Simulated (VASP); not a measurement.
# Si (Fd-3m) in VASP: a series of runs

One crystal, Si, is run at these levels: PBE, HSE03; tasks: G0W0 quasiparticle levels, band structure.

Program: VASP 6.6.1. These are calculated values, not measurements. Logs are shortened: lines on timing, memory, paths and dates and some standing lists are left out, and cuts for length are marked.

## 1. Starting point

The structure is cubic, space group Fd-3m (No. 227). Conventional cell: a = 5.444 Å, b = 5.444 Å, c = 5.444 Å, α = 90.00°, β = 90.00°, γ = 90.00°. Around Si (site symmetry -43m) lie 4 Si at 2.36 Å.

## 2. G0W0 quasiparticle levels, PBE

The input, POSCAR:

```
Si
1.0
    0.0000000000      2.7218511865      2.7218511865
    2.7218511865      0.0000000000      2.7218511865
    2.7218511865      2.7218511865      0.0000000000
Si
2
Direct
    0.5000000000      0.5000000000      0.5000000000
    0.7500000000      0.7500000000      0.7500000000
```

The input, INCAR.step1:

```
SYSTEM = Si
PREC = Accurate ; ENCUT = 450
EDIFF = 1E-8 ; ISMEAR = 0
SIGMA = 0.01 ; LREAL = .False.
LASPH = .True. ; NELM = 80
ALGO = Normal ; LWAVE = .True.
LCHARG = .False. ; GGA = PE
```

The input, INCAR.step2:

```
SYSTEM = Si
PREC = Accurate ; ENCUT = 450
EDIFF = 1E-8 ; ISMEAR = 0
SIGMA = 0.01 ; LREAL = .False.
LASPH = .True. ; NELM = 1
ALGO = Exact ; LWAVE = .True.
LCHARG = .False. ; GGA = PE
NBANDS = 28 ; LOPTICS = .True.
ISTART = 1
```

The input, INCAR.step3:

```
SYSTEM = Si
PREC = Accurate ; ENCUT = 450
EDIFF = 1E-8 ; ISMEAR = 0
SIGMA = 0.01 ; LREAL = .False.
LASPH = .True. ; ALGO = EVGW0
LWAVE = .False. ; LCHARG = .False.
GGA = PE ; NELMGW = 1
NBANDS = 28 ; ENCUTGW = 100
NOMEGA = 48 ; PRECFOCK = Fast
ISTART = 1 ; NBANDSGW = 12
```

The input, KPOINTS:

```
regular mesh
0
Gamma
  5 5 5
  0 0 0
```

Potentials or basis: VASP PAW PBE potentials, release 64 (Si_GW).

Run with:

```bash
$ cat potpaw_PBE.64/Si_GW/POTCAR > POTCAR
$ cp INCAR.step1 INCAR
$ mpirun -np 1 vasp_std > vasp.out
$ cp INCAR.step2 INCAR
$ mpirun -np 1 vasp_std > vasp.out
$ cp INCAR.step3 INCAR
$ mpirun -np 1 vasp_std > vasp.out
```

OUTCAR:

```text
SYSTEM = Si
   PREC = Accurate
   ENCUT = 450
   EDIFF = 1E-8
   ISMEAR = 0
   LREAL = .False.
   LASPH = .True.
   GGA = PE
   NELMGW = 1
   ENCUTGW = 100
   PRECFOCK = Fast
   ISTART = 1

 Found     10 irreducible k-points:

 Following reciprocal coordinates:
            Coordinates               Weight
  0.000000  0.000000  0.000000      1.000000
  0.200000  0.000000  0.000000      8.000000
  0.400000  0.000000  0.000000      8.000000
  0.200000  0.200000  0.000000      6.000000
  0.400000  0.200000  0.000000     24.000000
 -0.400000  0.200000  0.000000     24.000000
   k-points           NKPTS =     10   k-points in BZ     NKDIM =    125   number of bands    NBANDS=     28
   number of dos      NEDOS =    301   number of ions     NIONS =      2
   total plane-waves  NPLWV =  21952
   dimension x,y,z NGX =    28 NGY =   28 NGZ =   28
   dimension x,y,z NGXF=    56 NGYF=   56 NGZF=   56
   ions per type =               2
   NGX,Y,Z   is equivalent  to a cutoff of  12.09, 12.09, 12.09 a.u.
   NGXF,Y,Z  is equivalent  to a cutoff of  24.19, 24.19, 24.19 a.u.
 SYSTEM =  Si
   PREC   = accura    normal or accurate (medium, high low for compatibility)
   ISTART =      1    job   : 0-new  1-cont  2-samecut
   ICHARG =      0    charge: 1-file 2-atom 10-const
   ISPIN  =      1    spin polarized calculation?
   LNONCOLLINEAR =      F non collinear calculations
   LSORBIT =      F    spin-orbit coupling
   LASPH  =      T    aspherical Exc in radial PAW
   ENCUT  =  450.0 eV  33.07 Ry    5.75 a.u.   6.66  6.66  6.66*2*pi/ulx,y,z
   NELM   =     60;   NELMIN=  2; NELMDL=  0     # of ELM steps
   EDIFF  = 0.1E-07   stopping-criterion for ELM
   LREAL  =      F    real-space projection
   EDIFFG = 0.1E-06   stopping-criterion for IOM
   NSW    =      0    number of steps for IOM
   IBRION =     -1    ionic relax: 0-MD 1-quasi-New 2-CG
   NFREE  =      0    steps in history (QN), initial steepest desc. (CG)
   ISIF   =      0    stress and relaxation
   ISYM   =      3    0-nonsym 1-usesym 2-fastsym
   POTIM  = 0.5000    time-step for ionic-motion
   TEBEG  =    0.0;   TEEND  =   0.0 temperature during run
   PSTRESS=    0.0 pullay stress
   NELECT =       8.0000    total number of electrons
   NUPDOWN=      -1.0000    fix difference up-down
   EMIN   =  10.00;   EMAX   =-10.00  energy-range for DOS
   EFERMI =   0.00;   METHOD = LEGACY
   ISMEAR =     0;   SIGMA  =   0.01  broadening in eV -4-tet -1-fermi 0-gaus
   EFERMI_NEDOS =   21; number of points for ismear=-14 and -15
   IALGO  =     38    algorithm
   IMIX   =      4    mixing-type and parameters
     AMIX     =   0.40;   BMIX     =  1.00
     AMIX_MAG =   1.60;   BMIX_MAG =  1.00
  volume/ion in A,a.u.               =      20.16       136.08
  Fermi-wavevector in a.u.,A,eV,Ry     =   0.954766  1.804247 12.402783  0.911579
  Thomas-Fermi vector in A             =   2.083543
   LORBIT       =      0    0 simple, 1 ext, 2 COOP (PROOUT), +10 PAW based schemes
   GGA     = PE    functional components
   LHFCALC =     T    Hartree Fock is set to
   PRECFOCK=fast      Normal, Fast or Accurate (Low or Medium for compatibility)
   ENCUT4O =  -1.0   cutoff for four orbital integrals eV
   NKREDX  =     1    reduce k-point grid by
   NKREDY  =     1    reduce k-point grid by
   NKREDZ  =     1    reduce k-point grid by
   AEXX    =    1.0000 exact exchange contribution
   HFSCREEN=    0.0000 screening length (either q_TF or 0.3 A-1)
   HFSCREENC=   0.0000 screening length for correlation (either q_TF or 0.3 A-1)
   ENCUTFOCK=  -1.0 apply spherical cutoff to Coloumb kernel
   IVDW    =     0    specifies the selected vdW correction
   LEPSILON=     F    determine dielectric tensor
   LRPA    =     F    only Hartree local field effects (RPA)
   LRPAFORCE           =     F    calculate RPA forces
   ENCUTGW             = 100.0    cutoff for response function in eV
   ENCUTGWSOFT         =  80.0    soft cutoff for Coulomb kernel in GW response function in eV
   ENCUTLF             =  -1.0    cutoff for local field effects
   NELMGW              =     1    number of iterations in solving QP/BSE equation
   NELMHF              =     1    number of iterations in the inner HF iteration
   NKREDLFX            =     1    NKREDLFY  =   1   NKREDLFZ  =   1
 non-spin polarized calculation
 Gauss-broadening in eV      SIGMA  =   0.01
  energy-cutoff  :      450.00
  volume of cell :       40.33
 maximum number of plane-waves:       893
  NGX = 16; NGY = 16; NGZ = 16
   NGX = 13   NGY = 13   NGZ = 13
 maximum number of plane-waves:        97
 NGX is ok and might be reduce to    14

 QP shifts <psi_nk| G(iteration)W_0 |psi_nk>: iteration 1
 for sc-GW calculations column KS-energies equals QP-energies in previous step
 and V_xc(KS)=  KS-energies - (<T + V_ion + V_H > + <T+V_H+V_ion>^1  + <V_x>^1)

 k-point   1 :       0.0000    0.0000    0.0000
  band No.  KS-energies  QP-energies   sigma(KS)   V_xc(KS)     V^pw_x(r,r')   Z            occupation Imag(sigma)

      1      -6.5051      -6.6513     -10.6673     -10.4429     -17.4813       0.6512       2.0000       1.2305
      2       5.4113       5.4250     -11.3752     -11.3933     -12.8123       0.7567       2.0000       0.0609
      3       5.4113       5.4250     -11.3752     -11.3933     -12.8123       0.7567       2.0000       0.0609
      4       5.4113       5.4250     -11.3752     -11.3933     -12.8123       0.7567       2.0000       0.0609
      5       7.9631       8.5665      -9.2906     -10.0898      -5.6616       0.7549       0.0000      -0.0821
      6       7.9631       8.5665      -9.2906     -10.0898      -5.6616       0.7549       0.0000      -0.0821
      7       7.9631       8.5665      -9.2906     -10.0898      -5.6616       0.7549       0.0000      -0.0821
      8       8.6901       9.4270     -10.0683     -11.0526      -6.0089       0.7487       0.0000      -0.0952
      9      13.1235      13.8688      -8.9899      -9.9891      -4.2012       0.7458       0.0000      -0.2557
     10      13.1235      13.8688      -8.9899      -9.9891      -4.2012       0.7458       0.0000      -0.2557
     11      13.3382      13.5048      -7.5284      -7.7438      -2.6426       0.7735       0.0000      -0.3076
     12      16.6284      17.0359      -7.7895      -8.3312      -2.2597       0.7523       0.0000      -0.6564

 k-point   2 :       0.2000    0.0000    0.0000
  band No.  KS-energies  QP-energies   sigma(KS)   V_xc(KS)     V^pw_x(r,r')   Z            occupation Imag(sigma)

      1      -5.9909      -6.1425     -10.7212     -10.4925     -17.3105       0.6629       2.0000       1.1565
      2       2.4079       2.3118     -10.9457     -10.8134     -13.3856       0.7272       2.0000       0.1282
      3       4.8342       4.8233     -11.2006     -11.1862     -12.7551       0.7545       2.0000       0.0674
      4       4.8342       4.8233     -11.2006     -11.1862     -12.7551       0.7545       2.0000       0.0674
      5       7.6013       8.1809      -9.4112     -10.1744      -5.8012       0.7595       0.0000      -0.0781
      6       8.7604       9.3791      -9.3932     -10.2205      -5.5407       0.7479       0.0000      -0.1006
      7       8.7604       9.3791      -9.3932     -10.2205      -5.5407       0.7479       0.0000      -0.1006
      8      11.3991      12.0716      -9.9181     -10.8329      -5.2978       0.7351       0.0000      -0.1931
      9      12.4560      13.0822      -8.7092      -9.5448      -3.9985       0.7494       0.0000      -0.2456
     10      12.4560      13.0822      -8.7092      -9.5448      -3.9985       0.7494       0.0000      -0.2456
     11      14.5307      14.7617      -7.6568      -7.9600      -2.4756       0.7618       0.0000      -0.4031
     12      16.3268      16.6742      -7.8814      -8.3409      -2.4799       0.7560       0.0000      -0.5286

 k-point   3 :       0.4000    0.0000    0.0000
  band No.  KS-energies  QP-energies   sigma(KS)   V_xc(KS)     V^pw_x(r,r')   Z            occupation Imag(sigma)

      1      -4.6382      -4.7784     -10.9070     -10.7008     -16.9222       0.6801       2.0000       0.9562
      2      -0.8373      -1.0010     -10.6206     -10.3853     -14.7153       0.6959       2.0000       0.3731
      3       4.2885       4.2365     -11.2003     -11.1308     -13.0221       0.7481       2.0000       0.0762
      4       4.2885       4.2365     -11.2003     -11.1308     -13.0221       0.7481       2.0000       0.0762
      5       7.0000       7.5502      -9.4037     -10.1235      -5.9381       0.7643       0.0000      -0.0686
      6       8.8205       9.4062      -8.9719      -9.7514      -5.0181       0.7514       0.0000      -0.0983
      7       8.8205       9.4062      -8.9719      -9.7514      -5.0181       0.7514       0.0000      -0.0983
      8      13.2349      13.4427      -7.6933      -7.9689      -2.5115       0.7536       0.0000      -0.3330
      9      14.3760      15.0335      -9.0713      -9.9576      -3.7996       0.7419       0.0000      -0.4448
     10      14.3760      15.0335      -9.0713      -9.9576      -3.7996       0.7419       0.0000      -0.4448
     11      15.4422      16.0444      -9.1943      -9.9991      -3.7686       0.7483       0.0000      -0.4667
     12      18.5558      19.3149      -9.2358     -10.2643      -3.1702       0.7381       0.0000      -0.8996
[... 17 lines left out ...]
 k-point   5 :       0.4000    0.2000    0.0000
  band No.  KS-energies  QP-energies   sigma(KS)   V_xc(KS)     V^pw_x(r,r')   Z            occupation Imag(sigma)

      1      -4.6801      -4.8276     -10.8573     -10.6409     -16.8785       0.6812       2.0000       0.9602
      2       0.1140      -0.0086     -11.0028     -10.8287     -14.6778       0.7044       2.0000       0.2742
      3       2.7987       2.6900     -10.6887     -10.5413     -12.8188       0.7368       2.0000       0.1082
      4       3.4252       3.3226     -10.9407     -10.8022     -13.0178       0.7409       2.0000       0.0922
      5       7.1831       7.6429      -8.8354      -9.4349      -5.3381       0.7670       0.0000      -0.0713
      6       9.4870      10.0057      -8.8476      -9.5374      -4.6873       0.7519       0.0000      -0.1195
      7      10.3151      10.9503      -9.5767     -10.4347      -5.2878       0.7404       0.0000      -0.1477
      8      10.8278      11.4758      -9.3645     -10.2435      -4.8807       0.7372       0.0000      -0.1773
      9      15.4981      16.2427      -9.1624     -10.1585      -3.7243       0.7476       0.0000      -0.5443
     10      15.7941      16.4273      -9.2156     -10.0742      -3.5094       0.7374       0.0000      -0.5577
     11      16.1209      16.6465      -8.6768      -9.3787      -3.1776       0.7488       0.0000      -0.5347
     12      18.1591      18.9193      -9.2546     -10.2893      -3.2005       0.7348       0.0000      -0.8357

 k-point   6 :      -0.4000    0.2000    0.0000
  band No.  KS-energies  QP-energies   sigma(KS)   V_xc(KS)     V^pw_x(r,r')   Z            occupation Imag(sigma)

      1      -3.8035      -3.9345     -11.0384     -10.8485     -16.6882       0.6896       2.0000       0.8235
      2      -1.2682      -1.4195     -10.7285     -10.5116     -15.0717       0.6979       2.0000       0.4301
      3       1.9948       1.8450     -10.5601     -10.3540     -13.0685       0.7269       2.0000       0.1354
      4       3.7055       3.6178     -11.0392     -10.9212     -13.0266       0.7436       2.0000       0.0869
      5       7.4618       7.9518      -8.8135      -9.4536      -5.1859       0.7655       0.0000      -0.0758
      6       9.9934      10.5715      -9.4096     -10.1831      -5.2565       0.7473       0.0000      -0.1297
      7      10.1986      10.8155      -9.1211      -9.9534      -4.7440       0.7411       0.0000      -0.1512
      8      12.9501      13.5374      -9.1573      -9.9584      -4.0201       0.7331       0.0000      -0.3248
      9      13.7503      14.3217      -9.2039      -9.9828      -3.8148       0.7336       0.0000      -0.3906
     10      13.8303      14.4686      -9.0689      -9.9319      -3.9137       0.7395       0.0000      -0.3905
     11      16.9818      17.3890      -7.9222      -8.4601      -2.5322       0.7571       0.0000      -0.5608
     12      19.4083      20.2350      -9.2807     -10.4072      -3.1506       0.7338       0.0000      -0.9638

 [... further k-points ...]
```

It took 52 s on 1 thread of Intel Xeon Platinum 8488C (Sapphire Rapids), shared host; peak memory 0.3 GiB.

The run converged, but some of its settings lie outside the range that counts as converged, so its numbers aren't taken as properties of the crystal.

Results:

| Quantity | Value |
| --- | --- |
| Band gap on the k mesh, mean-field level | 0.59 eV, indirect (least direct gap 2.55 eV) |
| Quasiparticle gap | 0.95 eV |
| Least direct quasiparticle gap | 3.14 eV |

Caveat: bands, screening cutoff and mesh are small and nothing is extrapolated, so the quasiparticle values aren't converged; an odd mesh through Γ misses points on the zone boundary, where band edges often lie.

[end of part 1 of 3]
